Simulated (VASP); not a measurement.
## Fe (Iron-alpha): the relaxed cell at several levels

How close do the usual functionals, with and without dispersion, come to the cell of Fe (Iron-alpha)? The levels: LDA, PBEsol, PBE, r2SCAN, PBE + D3(BJ), r2SCAN + rVV10, optB86b-vdW and PBEsol + D3(BJ). The start is a cell from a database of measured crystal structures.

Main program and level: VASP 6.6.1; LDA, spin-polarised from a ferromagnetic start (one magnetic atom a cell); plane waves and PAW (Fe), in the first sound run; inputs show where later runs differ.

The experiments to compare with:

For Fe, bcc (commercial iron metal powder), “Abiotic ammonium formation in the presence of Ni-Fe metals and alloys and its implications for the Hadean nitrogen cycle” (2008, pmc:2430951) gives, by powder XRD, LeBail refinement: lattice constant a (cubic cell parameter a) 2.866 ± 0.001 Å [commercial metal powder; measurement temperature not stated].

### Step 1. Starting point

The structure is cubic, space group Im-3m (No. 229). Conventional cell: a = 2.866 Å, b = 2.866 Å, c = 2.866 Å, α = 90.00°, β = 90.00°, γ = 90.00°. Nearest to Fe lie 8 Fe at 2.48 Å.

As a file:

```xyz
1
Lattice="-1.4332 1.4332 1.4332 1.4332 -1.4332 1.4332 1.4332 1.4332 -1.4332" Properties=species:S:1:pos:R:3 pbc="T T T"
Fe    0.0000    0.0000    0.0000
```

### Step 2. Magnetic order: ferromagnetic

The properties of a magnet depend on its order, so a few collinear patterns are compared first on the cell as listed, beginning with all moments parallel. LDA, the lowest rung, knows the local density alone.

Contents of INCAR:

```
SYSTEM = Fe
PREC = Accurate
ENCUT = 400
EDIFF = 1E-06
NELM = 100
ISMEAR = -1
SIGMA = 0.05
LREAL = .FALSE.
ALGO = Normal
GGA = CA
NBANDS = 12
ISPIN = 2
MAGMOM = 3
LMAXMIX = 4
LORBIT = 11
LWAVE = .FALSE.
LCHARG = .FALSE.
KPAR = 4
ISIF = 2
```

Contents of POSCAR:

```
Fe
1.0
   -1.4332500000      1.4332500000      1.4332500000
    1.4332500000     -1.4332500000      1.4332500000
    1.4332500000      1.4332500000     -1.4332500000
Fe
1
Direct
    0.0000000000      0.0000000000      0.0000000000
```

Contents of KPOINTS:

```
Automatic mesh
0
Gamma
11 11 11
0 0 0
```

PAW data sets: Fe (PBE family, release 64).

Started as:

```
$ mpirun -np 4 vasp_std
```

Output:

```text
[banner, memory and clock lines left out]
running    4 mpi-ranks, on    1 nodes
 distrk:  each k-point on    1 cores,    4 groups
 distr:  one band on    1 cores,    1 groups

 POSCAR found type information on POSCAR Fe
 POSCAR found :  1 types and       1 ions
|                                                                             |
|               ----> ADVICE to this user running VASP <----                  |
|                                                                             |
|     You enforced a specific xc type in the INCAR file but a different       |
|     [... a line on the potential file left out ...]
|     I HOPE YOU KNOW WHAT YOU ARE DOING!                                     |
|                                                                             |

 LDA part: xc-table for (Slater(with rela. corr.)+CA(PZ))
 , standard interpolation
 POSCAR, INCAR and KPOINTS ok, starting setup
 FFT: planning ... GRIDC
 FFT: planning ... GRID_SOFT
 FFT: planning ... GRID
 WAVECAR not read
 entering main loop
       N       E                     dE             d eps       ncg     rms          rms(c)
DAV:   1     0.142957657065E+02    0.14296E+02   -0.34166E+03  3000   0.662E+02
DAV:   2    -0.984300136157E+01   -0.24139E+02   -0.22199E+02  2800   0.115E+02
DAV:   3    -0.103878319433E+02   -0.54483E+00   -0.54208E+00  3108   0.198E+01
DAV:   4    -0.103898230692E+02   -0.19911E-02   -0.19909E-02  3044   0.104E+00
DAV:   5    -0.103898367745E+02   -0.13705E-04   -0.13706E-04  3076   0.874E-02    0.119E+01
DAV:   6    -0.925908813207E+01    0.11307E+01   -0.12850E+01  3024   0.467E+01    0.596E+00
DAV:   7    -0.914424849395E+01    0.11484E+00   -0.96342E-01  3100   0.123E+01    0.327E+00
DAV:   8    -0.913617656949E+01    0.80719E-02   -0.43284E-03  3228   0.430E-01    0.114E+00
DAV:   9    -0.912788522524E+01    0.82913E-02   -0.45966E-03  3640   0.371E-01    0.320E-01
DAV:  10    -0.912766045666E+01    0.22477E-03   -0.20162E-04  3116   0.183E-01    0.633E-02
DAV:  11    -0.912766081075E+01   -0.35409E-06   -0.52109E-05  3532   0.512E-02    0.244E-02
DAV:  12    -0.912766395421E+01   -0.31435E-05   -0.19407E-06  1716   0.155E-02    0.105E-02
DAV:  13    -0.912766500694E+01   -0.10527E-05   -0.70597E-07  1712   0.912E-03    0.810E-03
DAV:  14    -0.912766416444E+01    0.84250E-06   -0.67993E-08  1448   0.355E-03
   1 F= -.91276642E+01 E0= -.91237860E+01  d E =-.775637E-02  mag=     2.2370
```

Run time: 3.4 s. Hardware: 4 MPI ranks of AMD EPYC 7R43, shared host; peak memory 0.35 GiB.

Lines that name or quote the potential files are left out of all logs, and their timing lines are given in words.

From OUTCAR (step 2):

```text
ion  position               nearest neighbor table
   1  0.000  0.000  0.000-

  LATTYP: Found a body centered cubic cell.
 ALAT       =     2.8665000000

 Subroutine GETGRP returns: Found 48 space group operations
 (whereof 48 operations were pure point group operations)

The static configuration has the point symmetry O_h .

 Found     56 irreducible k-points:

   k-points           NKPTS =     56   k-points in BZ     NKDIM =     56   number of bands    NBANDS=     12

   dimension x,y,z NGX =    16 NGY =   16 NGZ =   16
   dimension x,y,z NGXF=    32 NGYF=   32 NGZF=   32

   ENCUT  =  400.0 eV  29.40 Ry    5.42 a.u.   4.05  4.05  4.05*2*pi/ulx,y,z

   NELECT =       8.0000    total number of electrons

 k-points in reciprocal lattice and weights: Automatic mesh
   0.00000000  0.00000000  0.00000000       0.001
   0.09090909  0.00000000  0.00000000       0.009
   0.18181818  0.00000000  0.00000000       0.009
   0.27272727  0.00000000  0.00000000       0.009
   0.36363636  0.00000000  0.00000000       0.009
   0.45454545  0.00000000  0.00000000       0.009
   0.09090909  0.09090909  0.00000000       0.018
   0.18181818  0.09090909  0.00000000       0.036
   0.27272727  0.09090909  0.00000000       0.036
[...]
-0.45454545 -0.45454545  0.36363636       0.006
  -0.45454545  0.45454545  0.45454545       0.005

 average (electrostatic) potential at core
       1 -43.3313

 E-fermi :   5.1177

 spin component 1
 k-point     1 :       0.0000    0.0000    0.0000
  band No.  band energies     occupation
    ...
      2       2.8901      1.00000
      3       2.8901      1.00000
      4       2.8901      1.00000
      5       4.1829      1.00000
      6       4.1829      1.00000
      7      29.6563      0.00000
      8      29.6563      0.00000
      9      29.6563      0.00000
     10      34.5590      0.00000
     11      34.5590      0.00000
    ...

 k-point     2 :       0.0909    0.0000    0.0000
  band No.  band energies     occupation
    ...
      2       2.8015      1.00000
      3       2.8803      1.00000
      4       3.0654      1.00000
      5       4.0993      1.00000
      6       4.1902      1.00000
      7      27.5902      0.00000
      8      29.0998      0.00000
      9      29.3929      0.00000
     10      33.4105      0.00000
     11      33.5552      0.00000
    ...

 k-point     3 :       0.1818    0.0000    0.0000
  band No.  band energies     occupation
    ...
      2       2.5699      1.00000
      3       2.8087      1.00000
      4       3.5573      1.00000
      5       3.9832      1.00000
      6       4.2156      1.00000
      7      23.6310      0.00000
      8      27.3587      0.00000
      9      28.8798      0.00000
     10      30.4181      0.00000
     11      32.3440      0.00000
    ...

 k-point     4 :       0.2727    0.0000    0.0000
  band No.  band energies     occupation
    ...
      2       2.2771      1.00000
      3       2.8051      1.00000
      4       4.0201      1.00000
      5       4.2539      1.00000
      6       4.2618      1.00000
      7      19.4008      0.00000
      8      25.4253      0.00000
      9      27.8199      0.00000
     10      28.4283      0.00000
     11      31.6981      0.00000
    ...

 k-point     5 :       0.3636    0.0000    0.0000
  band No.  band energies     occupation
    ...
      2       2.0178      1.00000
      3       3.5752      1.00000
      4       4.1847      1.00000
      5       4.3181      1.00000
      6       4.9601      0.95899
      7      15.4928      0.00000
      8      23.9481      0.00000
      9      25.8339      0.00000
     10      28.1282      0.00000
     11      31.5383      0.00000
    ...

 k-point     6 :       0.4545    0.0000    0.0000
  band No.  band energies     occupation
      1       0.3552      1.00000
      2       1.8679      1.00000
      3       4.1800      1.00000
      4       4.3579      1.00000
      5       5.2047      0.14942
      6       5.4184      0.00244
      7      12.6124      0.00000
      8      23.1610      0.00000
      9      24.7326      0.00000
    ...

  Total       -1.6380113     -1.6380113     -1.6380113     -0.0000000     -0.0000000      0.0000000
  in kB     -222.8443595   -222.8443595   -222.8443595     -0.0000000     -0.0000000      0.0000000
  external PRESSURE =    -222.8443595 kB  Pullay stress =       0.0000000 kB

  energy-cutoff  :      400.00
  volume of cell :       11.78
      direct lattice vectors                 reciprocal lattice vectors
    -1.433250000  1.433250000  1.433250000     0.000000000  0.348857492  0.348857492
     1.433250000 -1.433250000  1.433250000     0.348857492  0.000000000  0.348857492
     1.433250000  1.433250000 -1.433250000     0.348857492  0.348857492  0.000000000

 POSITION                                       TOTAL-FORCE (eV/Angst)
 -----------------------------------------------------------------------------------
      0.00000      0.00000      0.00000        -0.000000      0.000000     -0.000000
 -----------------------------------------------------------------------------------
    total drift:                                0.000000      0.000000      0.000000

  FREE ENERGIE OF THE ION-ELECTRON SYSTEM (eV)
  ---------------------------------------------------
  free  energy   TOTEN  =        -9.1276641644 eV

  energy  without entropy=       -9.1199077951  energy(sigma->0) =       -9.12378598

 total charge
# of ion       s       p       d       tot
------------------------------------------
    1        0.476   0.504   6.237   7.217

 magnetization (x)
# of ion       s       p       d       tot
------------------------------------------
    1       -0.010  -0.033   2.259   2.215

[... 6 further parts left out ...]
```

The k-mesh is coarse for a metal. The PAW data sets were made with PBE, though LDA sets exist; this is a small mismatch. At this level the cell is under a tension of 22.3 GPa, so at these settings it is away from equilibrium.

This step gave:

```yaml
scf_cycles: 14
electrons: 8
bands: 12
irreducible_k_points: 56
symmetry_operations: 48
free_energy_toten: -9.128 eV
energy_at_zero_smearing: -9.124 eV
fermi_energy: 5.118 eV
pressure: -22.28 GPa
moment_of_the_cell_from_the_last_line_of_the_log: 2.237 μB
metallic: yes
```

Spin moment in the PAW sphere by atom:

```tsv
atom	spin moment in the PAW sphere (μB)
Fe1	2.21
```

The run ends ferromagnetic with a largest moment of 2.21 μB, and the mesh shows no gap.

### Step 3. Magnetic order: antiferromagnetic, q = (0, 0, 1/2)

This step: LDA, spin-polarised from an antiferromagnetic start; plane waves and PAW (Fe) (VASP 6.6.1).

System of this step: Fe (Iron-alpha). Symmetry: Im-3m, No. 229, cubic system. The conventional cell has a = 2.866 Å, b = 2.866 Å, c = 2.866 Å, α = 90.00°, β = 90.00°, γ = 90.00°. Nearest to Fe lie 8 Fe at 2.48 Å.

Next, a pattern with opposite moments, which needs a doubled cell; q is given in the reciprocal vectors of the primitive cell.

Changes to INCAR since step 2:

```diff
@@ -10,5 +10,5 @@
 GGA = CA
-NBANDS = 12
+NBANDS = 15
 ISPIN = 2
-MAGMOM = 3
+MAGMOM = 3 -3
 LMAXMIX = 4
```

Contents of POSCAR:

```
Fe
1.0
   -1.4332500000      1.4332500000      1.4332500000
    1.4332500000     -1.4332500000      1.4332500000
    2.8665000000      2.8665000000     -2.8665000000
Fe
2
Direct
    0.0000000000      0.0000000000      0.0000000000
    0.0000000000      0.0000000000      0.5000000000
```

KPOINTS is that of step 2.

Started as:

```
$ mpirun -np 4 vasp_std
```

Output:

```text
[banner, memory and clock lines left out]
running    4 mpi-ranks, on    1 nodes
 distrk:  each k-point on    1 cores,    4 groups
 distr:  one band on    1 cores,    1 groups

 POSCAR found type information on POSCAR Fe
 POSCAR found :  1 types and       2 ions
 [... a notice as in an earlier step ...]

 LDA part: xc-table for (Slater(with rela. corr.)+CA(PZ))
 , standard interpolation
 POSCAR, INCAR and KPOINTS ok, starting setup
 FFT: planning ... GRIDC
 FFT: planning ... GRID_SOFT
 FFT: planning ... GRID
 WAVECAR not read
 entering main loop
       N       E                     dE             d eps       ncg     rms          rms(c)
DAV:   1     0.646651298777E+02    0.64665E+02   -0.61679E+03 13584   0.112E+03
DAV:   2    -0.192641345086E+02   -0.83929E+02   -0.75277E+02 12988   0.223E+02
DAV:   3    -0.209444122802E+02   -0.16803E+01   -0.16205E+01 15599   0.455E+01
DAV:   4    -0.209551571375E+02   -0.10745E-01   -0.10743E-01 15284   0.309E+00
DAV:   5    -0.209553115119E+02   -0.15437E-03   -0.15437E-03 15844   0.373E-01    0.171E+01
DAV:   6    -0.181724221678E+02    0.27829E+01   -0.14762E+01 13387   0.781E+01    0.828E+00
DAV:   7    -0.179094913602E+02    0.26293E+00   -0.13541E+00 14920   0.227E+01    0.403E+00
DAV:   8    -0.178895876257E+02    0.19904E-01   -0.93874E-03 15417   0.111E+00    0.106E+00
DAV:   9    -0.178737012579E+02    0.15886E-01   -0.38212E-03 18000   0.104E+00    0.333E-01
DAV:  10    -0.178711925933E+02    0.25087E-02   -0.87004E-04 13450   0.441E-01    0.710E-02
DAV:  11    -0.178711709575E+02    0.21636E-04   -0.20386E-05 17541   0.608E-02    0.462E-02
DAV:  12    -0.178711711026E+02   -0.14506E-06   -0.31598E-06 13022   0.262E-02
   1 F= -.17871171E+02 E0= -.17854810E+02  d E =-.327217E-01  mag=    -0.0000
```

It took 18 s on 4 MPI ranks; peak memory 0.57 GiB.

From OUTCAR (step 3):

```text
  LATTYP: Found a base centered orthorhombic cell.
 ALAT       =     2.8665000000
 B/A-ratio  =     1.4142135624
 C/A-ratio  =     1.4142135624

 Subroutine GETGRP returns: Found  8 space group operations
 (whereof  8 operations were pure point group operations)

The static configuration has the point symmetry D_2h.

 Found    216 irreducible k-points:

   k-points           NKPTS =    216   k-points in BZ     NKDIM =    216   number of bands    NBANDS=     15

   dimension x,y,z NGX =    16 NGY =   16 NGZ =   32
   dimension x,y,z NGXF=    32 NGYF=   32 NGZF=   64

   ENCUT  =  400.0 eV  29.40 Ry    5.42 a.u.   4.05  4.05  8.10*2*pi/ulx,y,z

   NELECT =      16.0000    total number of electrons

 E-fermi :   5.3187

 spin component 1
 k-point     1 :       0.0000    0.0000    0.0000
  band No.  band energies     occupation
    ...
      4       3.4525      1.00000
      5       3.5793      1.00000
      6       4.0583      1.00000
      7       4.2753      1.00000
      8       4.5415      1.00000
      9       5.6767      0.00078
     10       6.1138      0.00000
     11       6.2541      0.00000
     12       6.6124      0.00000
     13      12.7429      0.00000
    ...

 k-point     2 :       0.0909    0.0000    0.0000
  band No.  band energies     occupation
    ...
      5       3.6099      1.00000
      6       4.0185      1.00000
      7       4.1246      1.00000
      8       4.4915      1.00000
      9       5.0541      0.99499
     10       6.0898      0.00000
     11       6.2746      0.00000
     12       7.2905      0.00000
     13      13.2472      0.00000
     14      21.7970      0.00000
    ...

 k-point     3 :       0.1818    0.0000    0.0000
  band No.  band energies     occupation
    ...
      5       3.3760      1.00000
      6       3.9547      1.00000
      7       4.1486      1.00000
      8       4.3691      1.00000
      9       4.8758      0.99986
     10       6.0709      0.00000
     11       6.1874      0.00000
     12       7.9264      0.00000
     13      14.7890      0.00000
     14      18.7810      0.00000
    ...

 k-point     4 :       0.2727    0.0000    0.0000
  band No.  band energies     occupation
    ...
      5       3.1233      1.00000
      6       3.8669      1.00000
      7       4.2617      1.00000
      8       4.4328      1.00000
      9       5.3147      0.51996
     10       6.0780      0.00000
     11       6.2154      0.00000
     12       8.0397      0.00000
     13      15.8633      0.00000
     14      17.3797      0.00000
    ...

  Total       -4.3272242     -4.3272242     -3.0847033      0.8968761      0.0000000      0.0000000
  in kB     -294.3500656   -294.3500656   -209.8302724     61.0080592      0.0000000      0.0000000
  external PRESSURE =    -266.1768012 kB  Pullay stress =       0.0000000 kB

  energy-cutoff  :      400.00
  volume of cell :       23.55
      direct lattice vectors                 reciprocal lattice vectors
    -1.433250000  1.433250000  1.433250000     0.000000000  0.348857492  0.348857492
     1.433250000 -1.433250000  1.433250000     0.348857492  0.000000000  0.348857492
     2.866500000  2.866500000 -2.866500000     0.174428746  0.174428746  0.000000000

 POSITION                                       TOTAL-FORCE (eV/Angst)
 -----------------------------------------------------------------------------------
      0.00000      0.00000      0.00000        -0.000000      0.000000      0.000000
      1.43325      1.43325     -1.43325         0.000000     -0.000000     -0.000000
 -----------------------------------------------------------------------------------
    total drift:                                0.000000      0.000000     -0.000000

  FREE ENERGIE OF THE ION-ELECTRON SYSTEM (eV)
  ---------------------------------------------------
  free  energy   TOTEN  =       -17.8711711026 eV

  energy  without entropy=      -17.8384493526  energy(sigma->0) =      -17.85481023

 total charge
# of ion       s       p       d       tot
------------------------------------------
    1        0.477   0.514   6.220   7.211
    2        0.477   0.514   6.220   7.211
--------------------------------------------------
tot          0.953   1.027  12.440  14.421

 magnetization (x)
# of ion       s       p       d       tot
------------------------------------------
    1        0.009   0.025   1.820   1.853
    2       -0.009  -0.025  -1.820  -1.853
--------------------------------------------------
tot          0.000   0.000   0.000   0.000

[... 6 further parts left out ...]
```

At this level the cell is under a tension of 26.6 GPa, so at these settings it is away from equilibrium.

Numbers from this step:

* SCF cycles: 12
* electrons: 16
* bands: 15
* irreducible k-points: 216
* symmetry operations: 8
* free energy (TOTEN): -17.87 eV
* energy at zero smearing: -17.85 eV
* Fermi energy: 5.319 eV
* pressure: -26.62 GPa

Spin moment in the PAW sphere by atom:

```tsv
atom	spin moment in the PAW sphere (μB)
Fe1	1.85
Fe2	-1.85
```

The energy lies +196.4 meV an atom from the first pattern. The run ends antiferromagnetic with a largest moment of 1.85 μB, and the mesh shows no gap.

[end of part 1 of 4]

[Lines on the potential files, build, host, timing and source positions are cut from VASP's logs without a mark.]

[Logs are printed without paths, hosts, clocks, repeated set-up lines and the standing remarks that a program may print on its own settings, such as how far it seeks lower states.]

[Hosts, paths, dates, database ids (printed as entryN), source tags and the programs' standing remarks are cut or masked in the printed files.]

[Measured values are set beside computed ones only where the two were judged alike; some that the calculation misses by far are left out.]

[In band tables of VASP the shares of atoms and orbitals are scaled to a sum of 1 inside the atoms' spheres.]
